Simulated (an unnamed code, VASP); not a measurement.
# Ge (Germanium): VASP beside the unnamed code, part 2 of 3

One calculation is typed for both programs; each brings its own data sets. How far apart do they land? The cell is taken from a series of runs on this material, whose earlier steps may have relaxed, scaled, displaced or heated it; both programs get it as it stands.

VASP 6.6.1 and the unnamed code.

So far: Starting point; the unnamed code: zone-centre phonons, LDA.

**3. VASP: zone-centre phonons, LDA**

Level of this step: LDA; plane waves and PAW (Ge_d) (VASP).

The same cell, functional (in two slightly different forms), mesh and smearing now go to VASP, with its own data sets.

Lines of VASP's logs that name or quote its potential files are left out.

Contents of INCAR:

```
SYSTEM = Ge
PREC = Accurate
ENCUT = 500
EDIFF = 1E-08
NELM = 120
ISMEAR = 0
SIGMA = 0.015
LREAL = .FALSE.
ALGO = Normal
GGA = PW92
NBANDS = 20
LORBIT = 11
LWAVE = .FALSE.
LCHARG = .FALSE.
ISIF = 2
ISYM = 2
IBRION = 8
LASPH = .TRUE.
GGA_COMPAT = .FALSE.
KPAR = 2
```

Contents of POSCAR:

```
Ge
1.0
    0.0000000000      2.7827877355      2.9231723791
    2.7827877355      0.0000000000      2.9231723791
    2.7827877355      2.7827877355      0.0000000000
Ge
2
Direct
    0.5000046610      0.5000046610      0.4998898935
    0.7499953390      0.7499953390      0.7501101065
```

Contents of KPOINTS:

```
Points of the shifted mesh
1728
Reciprocal
 0.0416666667  0.0416666667  0.0416666667 1
 0.0416666667  0.0416666667  0.1250000000 1
 0.0416666667  0.0416666667  0.2083333333 1
 0.0416666667  0.0416666667  0.2916666667 1
 0.0416666667  0.0416666667  0.3750000000 1
 0.0416666667  0.0416666667  0.4583333333 1
 0.0416666667  0.0416666667  0.5416666667 1
 0.0416666667  0.0416666667  0.6250000000 1
 0.0416666667  0.0416666667  0.7083333333 1
 0.0416666667  0.0416666667  0.7916666667 1
 0.0416666667  0.0416666667  0.8750000000 1
 0.0416666667  0.0416666667  0.9583333333 1
 0.0416666667  0.1250000000  0.0416666667 1
 0.0416666667  0.1250000000  0.1250000000 1
 0.0416666667  0.1250000000  0.2083333333 1
 0.0416666667  0.1250000000  0.2916666667 1
 0.0416666667  0.1250000000  0.3750000000 1
 0.0416666667  0.1250000000  0.4583333333 1
 0.0416666667  0.1250000000  0.5416666667 1
 0.0416666667  0.1250000000  0.6250000000 1
 0.0416666667  0.1250000000  0.7083333333 1
 0.0416666667  0.1250000000  0.7916666667 1
 0.0416666667  0.1250000000  0.8750000000 1
 0.0416666667  0.1250000000  0.9583333333 1
 0.0416666667  0.2083333333  0.0416666667 1
 0.0416666667  0.2083333333  0.1250000000 1
 0.0416666667  0.2083333333  0.2083333333 1
 0.0416666667  0.2083333333  0.2916666667 1
 0.0416666667  0.2083333333  0.3750000000 1
 0.0416666667  0.2083333333  0.4583333333 1
 0.0416666667  0.2083333333  0.5416666667 1
 0.0416666667  0.2083333333  0.6250000000 1
 0.0416666667  0.2083333333  0.7083333333 1
 0.0416666667  0.2083333333  0.7916666667 1
 0.0416666667  0.2083333333  0.8750000000 1
 0.0416666667  0.2083333333  0.9583333333 1
 0.0416666667  0.2916666667  0.0416666667 1
 0.0416666667  0.2916666667  0.1250000000 1
 0.0416666667  0.2916666667  0.2083333333 1
 0.0416666667  0.2916666667  0.2916666667 1
 0.0416666667  0.2916666667  0.3750000000 1
 0.0416666667  0.2916666667  0.4583333333 1
 0.0416666667  0.2916666667  0.5416666667 1
 0.0416666667  0.2916666667  0.6250000000 1
 0.0416666667  0.2916666667  0.7083333333 1
 0.0416666667  0.2916666667  0.7916666667 1
 0.0416666667  0.2916666667  0.8750000000 1
 0.0416666667  0.2916666667  0.9583333333 1
 0.0416666667  0.3750000000  0.0416666667 1
 0.0416666667  0.3750000000  0.1250000000 1
 0.0416666667  0.3750000000  0.2083333333 1
 0.0416666667  0.3750000000  0.2916666667 1
 0.0416666667  0.3750000000  0.3750000000 1
 0.0416666667  0.3750000000  0.4583333333 1
 0.0416666667  0.3750000000  0.5416666667 1
 0.0416666667  0.3750000000  0.6250000000 1
 0.0416666667  0.3750000000  0.7083333333 1
 0.0416666667  0.3750000000  0.7916666667 1
 0.0416666667  0.3750000000  0.8750000000 1
 0.0416666667  0.3750000000  0.9583333333 1
 0.0416666667  0.4583333333  0.0416666667 1
 0.0416666667  0.4583333333  0.1250000000 1
 0.0416666667  0.4583333333  0.2083333333 1
 0.0416666667  0.4583333333  0.2916666667 1
 0.0416666667  0.4583333333  0.3750000000 1
 0.0416666667  0.4583333333  0.4583333333 1
 0.0416666667  0.4583333333  0.5416666667 1
 0.0416666667  0.4583333333  0.6250000000 1
 0.0416666667  0.4583333333  0.7083333333 1
 0.0416666667  0.4583333333  0.7916666667 1
 0.0416666667  0.4583333333  0.8750000000 1
 0.0416666667  0.4583333333  0.9583333333 1
 0.0416666667  0.5416666667  0.0416666667 1
 0.0416666667  0.5416666667  0.1250000000 1
 0.0416666667  0.5416666667  0.2083333333 1
 0.0416666667  0.5416666667  0.2916666667 1
 0.0416666667  0.5416666667  0.3750000000 1
 0.0416666667  0.5416666667  0.4583333333 1
 0.0416666667  0.5416666667  0.5416666667 1
 0.0416666667  0.5416666667  0.6250000000 1
 0.0416666667  0.5416666667  0.7083333333 1
 0.0416666667  0.5416666667  0.7916666667 1
 0.0416666667  0.5416666667  0.8750000000 1
 0.0416666667  0.5416666667  0.9583333333 1
 0.0416666667  0.6250000000  0.0416666667 1
 0.0416666667  0.6250000000  0.1250000000 1
 0.0416666667  0.6250000000  0.2083333333 1
 0.0416666667  0.6250000000  0.2916666667 1
 0.0416666667  0.6250000000  0.3750000000 1
 0.0416666667  0.6250000000  0.4583333333 1
 0.0416666667  0.6250000000  0.5416666667 1
 0.0416666667  0.6250000000  0.6250000000 1
 0.0416666667  0.6250000000  0.7083333333 1
 0.0416666667  0.6250000000  0.7916666667 1
 0.0416666667  0.6250000000  0.8750000000 1
 0.0416666667  0.6250000000  0.9583333333 1
 0.0416666667  0.7083333333  0.0416666667 1
 0.0416666667  0.7083333333  0.1250000000 1
 0.0416666667  0.7083333333  0.2083333333 1
 0.0416666667  0.7083333333  0.2916666667 1
 0.0416666667  0.7083333333  0.3750000000 1
 0.0416666667  0.7083333333  0.4583333333 1
 0.0416666667  0.7083333333  0.5416666667 1
 0.0416666667  0.7083333333  0.6250000000 1
 0.0416666667  0.7083333333  0.7083333333 1
 0.0416666667  0.7083333333  0.7916666667 1
 0.0416666667  0.7083333333  0.8750000000 1
 0.0416666667  0.7083333333  0.9583333333 1
 0.0416666667  0.7916666667  0.0416666667 1
 0.0416666667  0.7916666667  0.1250000000 1
 0.0416666667  0.7916666667  0.2083333333 1
 0.0416666667  0.7916666667  0.2916666667 1
[... 1390 lines left out ...]
 0.8750000000  0.4583333333  0.1250000000 1
 0.8750000000  0.4583333333  0.2083333333 1
 0.8750000000  0.4583333333  0.2916666667 1
 0.8750000000  0.4583333333  0.3750000000 1
 0.8750000000  0.4583333333  0.4583333333 1
 0.8750000000  0.4583333333  0.5416666667 1
 0.8750000000  0.4583333333  0.6250000000 1
 0.8750000000  0.4583333333  0.7083333333 1
 0.8750000000  0.4583333333  0.7916666667 1
 0.8750000000  0.4583333333  0.8750000000 1
 0.8750000000  0.4583333333  0.9583333333 1
 0.8750000000  0.5416666667  0.0416666667 1
 0.8750000000  0.5416666667  0.1250000000 1
 0.8750000000  0.5416666667  0.2083333333 1
 0.8750000000  0.5416666667  0.2916666667 1
 0.8750000000  0.5416666667  0.3750000000 1
 0.8750000000  0.5416666667  0.4583333333 1
 0.8750000000  0.5416666667  0.5416666667 1
 0.8750000000  0.5416666667  0.6250000000 1
 0.8750000000  0.5416666667  0.7083333333 1
 0.8750000000  0.5416666667  0.7916666667 1
 0.8750000000  0.5416666667  0.8750000000 1
 0.8750000000  0.5416666667  0.9583333333 1
 0.8750000000  0.6250000000  0.0416666667 1
 0.8750000000  0.6250000000  0.1250000000 1
 0.8750000000  0.6250000000  0.2083333333 1
 0.8750000000  0.6250000000  0.2916666667 1
 0.8750000000  0.6250000000  0.3750000000 1
 0.8750000000  0.6250000000  0.4583333333 1
 0.8750000000  0.6250000000  0.5416666667 1
 0.8750000000  0.6250000000  0.6250000000 1
 0.8750000000  0.6250000000  0.7083333333 1
 0.8750000000  0.6250000000  0.7916666667 1
 0.8750000000  0.6250000000  0.8750000000 1
 0.8750000000  0.6250000000  0.9583333333 1
 0.8750000000  0.7083333333  0.0416666667 1
 0.8750000000  0.7083333333  0.1250000000 1
 0.8750000000  0.7083333333  0.2083333333 1
 0.8750000000  0.7083333333  0.2916666667 1
 0.8750000000  0.7083333333  0.3750000000 1
 0.8750000000  0.7083333333  0.4583333333 1
 0.8750000000  0.7083333333  0.5416666667 1
 0.8750000000  0.7083333333  0.6250000000 1
 0.8750000000  0.7083333333  0.7083333333 1
 0.8750000000  0.7083333333  0.7916666667 1
 0.8750000000  0.7083333333  0.8750000000 1
 0.8750000000  0.7083333333  0.9583333333 1
 0.8750000000  0.7916666667  0.0416666667 1
 0.8750000000  0.7916666667  0.1250000000 1
 0.8750000000  0.7916666667  0.2083333333 1
 0.8750000000  0.7916666667  0.2916666667 1
 0.8750000000  0.7916666667  0.3750000000 1
 0.8750000000  0.7916666667  0.4583333333 1
 0.8750000000  0.7916666667  0.5416666667 1
 0.8750000000  0.7916666667  0.6250000000 1
 0.8750000000  0.7916666667  0.7083333333 1
 0.8750000000  0.7916666667  0.7916666667 1
 0.8750000000  0.7916666667  0.8750000000 1
 0.8750000000  0.7916666667  0.9583333333 1
 0.8750000000  0.8750000000  0.0416666667 1
 0.8750000000  0.8750000000  0.1250000000 1
 0.8750000000  0.8750000000  0.2083333333 1
 0.8750000000  0.8750000000  0.2916666667 1
 0.8750000000  0.8750000000  0.3750000000 1
 0.8750000000  0.8750000000  0.4583333333 1
 0.8750000000  0.8750000000  0.5416666667 1
 0.8750000000  0.8750000000  0.6250000000 1
 0.8750000000  0.8750000000  0.7083333333 1
 0.8750000000  0.8750000000  0.7916666667 1
 0.8750000000  0.8750000000  0.8750000000 1
 0.8750000000  0.8750000000  0.9583333333 1
 0.8750000000  0.9583333333  0.0416666667 1
 0.8750000000  0.9583333333  0.1250000000 1
 0.8750000000  0.9583333333  0.2083333333 1
 0.8750000000  0.9583333333  0.2916666667 1
 0.8750000000  0.9583333333  0.3750000000 1
 0.8750000000  0.9583333333  0.4583333333 1
 0.8750000000  0.9583333333  0.5416666667 1
 0.8750000000  0.9583333333  0.6250000000 1
 0.8750000000  0.9583333333  0.7083333333 1
 0.8750000000  0.9583333333  0.7916666667 1
 0.8750000000  0.9583333333  0.8750000000 1
 0.8750000000  0.9583333333  0.9583333333 1
 0.9583333333  0.0416666667  0.0416666667 1
 0.9583333333  0.0416666667  0.1250000000 1
 0.9583333333  0.0416666667  0.2083333333 1
 0.9583333333  0.0416666667  0.2916666667 1
 0.9583333333  0.0416666667  0.3750000000 1
 0.9583333333  0.0416666667  0.4583333333 1
 0.9583333333  0.0416666667  0.5416666667 1
 0.9583333333  0.0416666667  0.6250000000 1
 0.9583333333  0.0416666667  0.7083333333 1
 0.9583333333  0.0416666667  0.7916666667 1
 0.9583333333  0.0416666667  0.8750000000 1
 0.9583333333  0.0416666667  0.9583333333 1
 0.9583333333  0.1250000000  0.0416666667 1
 0.9583333333  0.1250000000  0.1250000000 1
 0.9583333333  0.1250000000  0.2083333333 1
 0.9583333333  0.1250000000  0.2916666667 1
 0.9583333333  0.1250000000  0.3750000000 1
 0.9583333333  0.1250000000  0.4583333333 1
 0.9583333333  0.1250000000  0.5416666667 1
 0.9583333333  0.1250000000  0.6250000000 1
 0.9583333333  0.1250000000  0.7083333333 1
 0.9583333333  0.1250000000  0.7916666667 1
 0.9583333333  0.1250000000  0.8750000000 1
 0.9583333333  0.1250000000  0.9583333333 1
 0.9583333333  0.2083333333  0.0416666667 1
 0.9583333333  0.2083333333  0.1250000000 1
 0.9583333333  0.2083333333  0.2083333333 1
 0.9583333333  0.2083333333  0.2916666667 1
 0.9583333333  0.2083333333  0.3750000000 1
 0.9583333333  0.2083333333  0.4583333333 1
 0.9583333333  0.2083333333  0.5416666667 1
 0.9583333333  0.2083333333  0.6250000000 1
 0.9583333333  0.2083333333  0.7083333333 1
 0.9583333333  0.2083333333  0.7916666667 1
 0.9583333333  0.2083333333  0.8750000000 1
 0.9583333333  0.2083333333  0.9583333333 1
 0.9583333333  0.2916666667  0.0416666667 1
 0.9583333333  0.2916666667  0.1250000000 1
 0.9583333333  0.2916666667  0.2083333333 1
 0.9583333333  0.2916666667  0.2916666667 1
 0.9583333333  0.2916666667  0.3750000000 1
 0.9583333333  0.2916666667  0.4583333333 1
 0.9583333333  0.2916666667  0.5416666667 1
 0.9583333333  0.2916666667  0.6250000000 1
 0.9583333333  0.2916666667  0.7083333333 1
 0.9583333333  0.2916666667  0.7916666667 1
 0.9583333333  0.2916666667  0.8750000000 1
 0.9583333333  0.2916666667  0.9583333333 1
 0.9583333333  0.3750000000  0.0416666667 1
 0.9583333333  0.3750000000  0.1250000000 1
 0.9583333333  0.3750000000  0.2083333333 1
 0.9583333333  0.3750000000  0.2916666667 1
 0.9583333333  0.3750000000  0.3750000000 1
 0.9583333333  0.3750000000  0.4583333333 1
 0.9583333333  0.3750000000  0.5416666667 1
 0.9583333333  0.3750000000  0.6250000000 1
 0.9583333333  0.3750000000  0.7083333333 1
 0.9583333333  0.3750000000  0.7916666667 1
 0.9583333333  0.3750000000  0.8750000000 1
 0.9583333333  0.3750000000  0.9583333333 1
 0.9583333333  0.4583333333  0.0416666667 1
 0.9583333333  0.4583333333  0.1250000000 1
 0.9583333333  0.4583333333  0.2083333333 1
 0.9583333333  0.4583333333  0.2916666667 1
 0.9583333333  0.4583333333  0.3750000000 1
 0.9583333333  0.4583333333  0.4583333333 1
 0.9583333333  0.4583333333  0.5416666667 1
 0.9583333333  0.4583333333  0.6250000000 1
 0.9583333333  0.4583333333  0.7083333333 1
 0.9583333333  0.4583333333  0.7916666667 1
 0.9583333333  0.4583333333  0.8750000000 1
 0.9583333333  0.4583333333  0.9583333333 1
 0.9583333333  0.5416666667  0.0416666667 1
 0.9583333333  0.5416666667  0.1250000000 1
 0.9583333333  0.5416666667  0.2083333333 1
 0.9583333333  0.5416666667  0.2916666667 1
 0.9583333333  0.5416666667  0.3750000000 1
 0.9583333333  0.5416666667  0.4583333333 1
 0.9583333333  0.5416666667  0.5416666667 1
 0.9583333333  0.5416666667  0.6250000000 1
 0.9583333333  0.5416666667  0.7083333333 1
 0.9583333333  0.5416666667  0.7916666667 1
 0.9583333333  0.5416666667  0.8750000000 1
 0.9583333333  0.5416666667  0.9583333333 1
 0.9583333333  0.6250000000  0.0416666667 1
 0.9583333333  0.6250000000  0.1250000000 1
 0.9583333333  0.6250000000  0.2083333333 1
 0.9583333333  0.6250000000  0.2916666667 1
 0.9583333333  0.6250000000  0.3750000000 1
 0.9583333333  0.6250000000  0.4583333333 1
 0.9583333333  0.6250000000  0.5416666667 1
 0.9583333333  0.6250000000  0.6250000000 1
 0.9583333333  0.6250000000  0.7083333333 1
 0.9583333333  0.6250000000  0.7916666667 1
 0.9583333333  0.6250000000  0.8750000000 1
 0.9583333333  0.6250000000  0.9583333333 1
 0.9583333333  0.7083333333  0.0416666667 1
 0.9583333333  0.7083333333  0.1250000000 1
 0.9583333333  0.7083333333  0.2083333333 1
 0.9583333333  0.7083333333  0.2916666667 1
 0.9583333333  0.7083333333  0.3750000000 1
 0.9583333333  0.7083333333  0.4583333333 1
 0.9583333333  0.7083333333  0.5416666667 1
 0.9583333333  0.7083333333  0.6250000000 1
 0.9583333333  0.7083333333  0.7083333333 1
 0.9583333333  0.7083333333  0.7916666667 1
 0.9583333333  0.7083333333  0.8750000000 1
 0.9583333333  0.7083333333  0.9583333333 1
 0.9583333333  0.7916666667  0.0416666667 1
 0.9583333333  0.7916666667  0.1250000000 1
 0.9583333333  0.7916666667  0.2083333333 1
 0.9583333333  0.7916666667  0.2916666667 1
 0.9583333333  0.7916666667  0.3750000000 1
 0.9583333333  0.7916666667  0.4583333333 1
 0.9583333333  0.7916666667  0.5416666667 1
 0.9583333333  0.7916666667  0.6250000000 1
 0.9583333333  0.7916666667  0.7083333333 1
 0.9583333333  0.7916666667  0.7916666667 1
 0.9583333333  0.7916666667  0.8750000000 1
 0.9583333333  0.7916666667  0.9583333333 1
 0.9583333333  0.8750000000  0.0416666667 1
 0.9583333333  0.8750000000  0.1250000000 1
 0.9583333333  0.8750000000  0.2083333333 1
 0.9583333333  0.8750000000  0.2916666667 1
 0.9583333333  0.8750000000  0.3750000000 1
 0.9583333333  0.8750000000  0.4583333333 1
 0.9583333333  0.8750000000  0.5416666667 1
 0.9583333333  0.8750000000  0.6250000000 1
 0.9583333333  0.8750000000  0.7083333333 1
 0.9583333333  0.8750000000  0.7916666667 1
 0.9583333333  0.8750000000  0.8750000000 1
 0.9583333333  0.8750000000  0.9583333333 1
 0.9583333333  0.9583333333  0.0416666667 1
 0.9583333333  0.9583333333  0.1250000000 1
 0.9583333333  0.9583333333  0.2083333333 1
 0.9583333333  0.9583333333  0.2916666667 1
 0.9583333333  0.9583333333  0.3750000000 1
 0.9583333333  0.9583333333  0.4583333333 1
 0.9583333333  0.9583333333  0.5416666667 1
 0.9583333333  0.9583333333  0.6250000000 1
 0.9583333333  0.9583333333  0.7083333333 1
 0.9583333333  0.9583333333  0.7916666667 1
 0.9583333333  0.9583333333  0.8750000000 1
 0.9583333333  0.9583333333  0.9583333333 1
```

PAW data sets: Ge_d (LDA family, release 64).

Launch:

```
> mpirun -np 2 vasp_std
```

The log of the run:

```text
[banner, memory and clock lines left out]
running    2 mpi-ranks, on    1 nodes
 distrk:  each k-point on    1 cores,    2 groups
 distr:  one band on    1 cores,    1 groups

 POSCAR found type information on POSCAR Ge
 POSCAR found :  1 types and       2 ions
|                                                                             |
|               ----> ADVICE to this user running VASP <----                  |
|                                                                             |
|     You enforced a specific xc type in the INCAR file but a different       |
|     [... a line on the potential file left out ...]
|     I HOPE YOU KNOW WHAT YOU ARE DOING!                                     |
|                                                                             |

 LDA part: xc-table for (Slater(with rela. corr.)+PW92), standard interpolation
 POSCAR, INCAR and KPOINTS ok, starting setup
 FFT: planning ... GRIDC
 FFT: planning ... GRID_SOFT
 FFT: planning ... GRID
 WAVECAR not read
 entering main loop
       N       E                     dE             d eps       ncg     rms          rms(c)
DAV:   1     0.183087304722E+03    0.18309E+03   -0.14737E+04 74320   0.369E+03
DAV:   2     0.149542745203E+02   -0.16813E+03   -0.16369E+03 69272   0.582E+02
DAV:   3    -0.974137542763E+01   -0.24696E+02   -0.24526E+02 77852   0.144E+02
DAV:   4    -0.105264080947E+02   -0.78503E+00   -0.78448E+00 77928   0.301E+01
DAV:   5    -0.105392102929E+02   -0.12802E-01   -0.12802E-01 77388   0.418E+00    0.327E+00
DAV:   6    -0.104234182277E+02    0.11579E+00   -0.37858E-02 76756   0.170E+00    0.187E+00
DAV:   7    -0.103651905477E+02    0.58228E-01   -0.76372E-02 72312   0.209E+00    0.138E-01
DAV:   8    -0.103658522783E+02   -0.66173E-03   -0.55277E-03 78344   0.883E-01    0.489E-02
DAV:   9    -0.103658955058E+02   -0.43227E-04   -0.87765E-05 78336   0.942E-02    0.130E-02
DAV:  10    -0.103658919318E+02    0.35739E-05   -0.99915E-06 93840   0.478E-02    0.432E-03
DAV:  11    -0.103658918692E+02    0.62653E-07   -0.97866E-07 73684   0.902E-03    0.170E-03
DAV:  12    -0.103658918590E+02    0.10187E-07   -0.99237E-08 94108   0.416E-03    0.375E-04
DAV:  13    -0.103658918583E+02    0.67575E-09   -0.48553E-09 47104   0.616E-04
   1 F= -.10365892E+02 E0= -.10365891E+02  d E =-.723620E-06
 Linear response reoptimize wavefunctions to high precision
DAV:   1    -0.103658918584E+02   -0.94587E-10   -0.65721E-10 46044   0.288E-04
 Linear response DOF=           2
 Linear response progress:
  Degree of freedom:   1/  2
       N       E                     dE             d eps       ncg     rms          rms(c)
RMM:   1    -0.188060701437E+00   -0.18806E+00    0.85712E+00 84757   0.450E+01
RMM:   2    -0.195534395920E+00   -0.74737E-02   -0.13272E-02111800   0.109E+00    0.726E-02
RMM:   3    -0.195575458493E+00   -0.41063E-04   -0.93255E-04118367   0.318E-01    0.417E-02
RMM:   4    -0.195509274119E+00    0.66184E-04   -0.65210E-05126644   0.828E-02    0.487E-03
RMM:   5    -0.195515487710E+00   -0.62136E-05   -0.44932E-06122060   0.192E-02    0.234E-03
RMM:   6    -0.195526165271E+00   -0.10678E-04   -0.25901E-07124348   0.531E-03    0.330E-04
RMM:   7    -0.195525569396E+00    0.59588E-06   -0.47272E-08127724   0.176E-03    0.210E-04
RMM:   8    -0.195525251515E+00    0.31788E-06   -0.73284E-09129642   0.614E-04    0.416E-05
RMM:   9    -0.195525087556E+00    0.16396E-06   -0.20118E-09128666   0.283E-04    0.165E-05
RMM:  10    -0.195525189113E+00   -0.10156E-06   -0.95356E-09129831   0.140E-04    0.549E-06
RMM:  11    -0.195525201460E+00   -0.12347E-07   -0.18657E-08131689   0.845E-05    0.280E-06
RMM:  12    -0.195525220893E+00   -0.19433E-07   -0.10033E-08143952   0.594E-05    0.170E-06
RMM:  13    -0.195525237998E+00   -0.17106E-07   -0.13822E-09160614   0.484E-05    0.198E-07
RMM:  14    -0.195525236315E+00    0.16834E-08    0.49126E-10159593   0.426E-05    0.205E-07
 first order change of Fermi-energy   0.60333E+00
 force on displaced ion       1 direction 1 : -10.958  -0.121  -0.010
 Linear response progress:
  Degree of freedom:   2/  2
       N       E                     dE             d eps       ncg     rms          rms(c)
RMM:   1    -0.188592576548E+00   -0.18859E+00    0.82426E+00 84878   0.442E+01
RMM:   2    -0.196042566044E+00   -0.74500E-02   -0.13142E-02111554   0.108E+00    0.757E-02
RMM:   3    -0.196089163550E+00   -0.46598E-04   -0.95823E-04118655   0.321E-01    0.433E-02
RMM:   4    -0.196028322505E+00    0.60841E-04   -0.64985E-05126843   0.832E-02    0.475E-03
RMM:   5    -0.196034187543E+00   -0.58650E-05   -0.46399E-06122464   0.196E-02    0.236E-03
RMM:   6    -0.196044823953E+00   -0.10636E-04   -0.26075E-07123359   0.535E-03    0.305E-04
RMM:   7    -0.196043947920E+00    0.87603E-06   -0.69605E-08127870   0.189E-03    0.208E-04
RMM:   8    -0.196043579458E+00    0.36846E-06   -0.58027E-09128675   0.660E-04    0.468E-05
RMM:   9    -0.196043438186E+00    0.14127E-06   -0.58706E-09129084   0.308E-04    0.202E-05
RMM:  10    -0.196043594550E+00   -0.15636E-06   -0.56610E-09129163   0.153E-04    0.621E-06
RMM:  11    -0.196043599405E+00   -0.48547E-08   -0.11087E-08130572   0.907E-05    0.381E-06
 first order change of Fermi-energy   0.35173E+01
 force on displaced ion       1 direction 3 :  -0.012  -0.012 -11.212
 Linear response finished
```

(Continued in part 3 of 3.)

[Lines on the potential files, build, host, timing and source positions are cut from VASP's logs without a mark.]

[Logs are printed without paths, hosts, clocks, repeated set-up lines and the standing remarks that a program may print on its own settings, such as how far it seeks lower states.]

[Hosts, paths, dates, database ids (printed as entryN), source tags and the programs' standing remarks are cut or masked in the printed files.]

[VASP runs that did not converge can be left out without a line of their own.]
